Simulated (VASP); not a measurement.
Runs of VASP 6.6.1 on HfB. Symmetry: Fm-3m, No. 225, cubic system. Conventional cell: a = 4.620 Å, b = 4.620 Å, c = 4.620 Å, α = 90.00°, β = 90.00°, γ = 90.00°. Hf (site symmetry m-3m) has 6 B at 2.31 Å as nearest neighbours. B (site symmetry m-3m) has 6 Hf at 2.31 Å as nearest neighbours. 

```tsv
task	level	potentials or basis	cell	k mesh	cutoff (eV)	smearing	ladder	mesh quality	gap on the mesh (eV)	pressure (GPa)	relaxed volume (Å³/atom)
single point	PBEsol	VASP PAW PBE potentials, release 64 (Hf_pv, B)	as given	10 × 10 × 10	520	fermi-dirac 0.05 eV	free	not flagged	none	(a)	-
relaxation of cell and atoms	PW91	VASP PAW PBE potentials, release 64 (Hf_pv, B)	relaxed	10 × 10 × 10	600	fermi-dirac 0.05 eV	-	not flagged	none	0.1	(b)
single point	PBE	VASP PAW PBE potentials, release 64 (Hf_sv_GW, B_GW)	as given	6 × 6 × 6	500	gaussian 0.02 eV	-	coarse	none	30.6	-
single point	PBE	VASP PAW PBE potentials, release 64 (Hf_sv_GW, B_GW)	as given	5 × 5 × 5	450	gaussian 0.02 eV	-	coarse	none	31.2	-
relaxation of cell and atoms	PBE	VASP PAW PBE potentials, release 64 (Hf_pv, B)	relaxed	10 × 10 × 10	600	fermi-dirac 0.05 eV	-	not flagged	none	0.0	14.13
single point	PBE	VASP PAW PBE potentials, release 64 (Hf_pv, B)	as given	10 × 10 × 10	520	fermi-dirac 0.05 eV	-	not flagged	none	30.5	-
electron localisation function	PBEsol	VASP PAW PBE potentials, release 64 (Hf_pv, B)	as given	10 × 10 × 10	520	gaussian 0.02 eV	-	not flagged	none	24.0	-
relaxation of cell and atoms	BLYP+D4	VASP PAW PBE potentials, release 64 (Hf_pv, B)	relaxed	10 × 10 × 10	600	fermi-dirac 0.05 eV	-	not flagged	none	-0.1	14.06
```

Alike in all rows: no spin polarisation.

**Question.** Estimate the missing entries.

**Answer.** (a) 24.3; (b) 14.17.

Caveats: some runs use coarse meshes; the pressure on the cell as given is tens of GPa (some runs); so large a pressure means that the cell lies far from this level's equilibrium, or that cutoff or potentials fall short (some runs); the potentials were made for another functional, which shifts forces and pressure (some runs); the PAW data sets were made with another functional, which shifts forces and pressure a little (some runs); pairwise dispersion overbinds metals, which lowers pressure and volume (some runs).

A k mesh can miss the band edges, and the runs leave out spin-orbit coupling on Hf.

A gap of «none» marks a metal or a gap under the smearing width.

Not every run made on this cell is shown here.

Run times: 8 timed runs behind this (inputs of 2 atoms) took 3.2 to 91 s of wall time each (median 11 s), on one MPI rank of various AMD EPYC and Intel Xeon processors. Among them: PBE single point (3 runs), 3.2 to 7.5 s each; PBEsol single point, 14 s; PW91 cell relaxation, 88 s; BLYP+D4 cell relaxation, 91 s; PBE cell relaxation, 91 s. Launch command: `mpirun -np 1 vasp_std > vasp.out`. This isn't a like-for-like benchmark. The hosts were shared, so the times are rough.
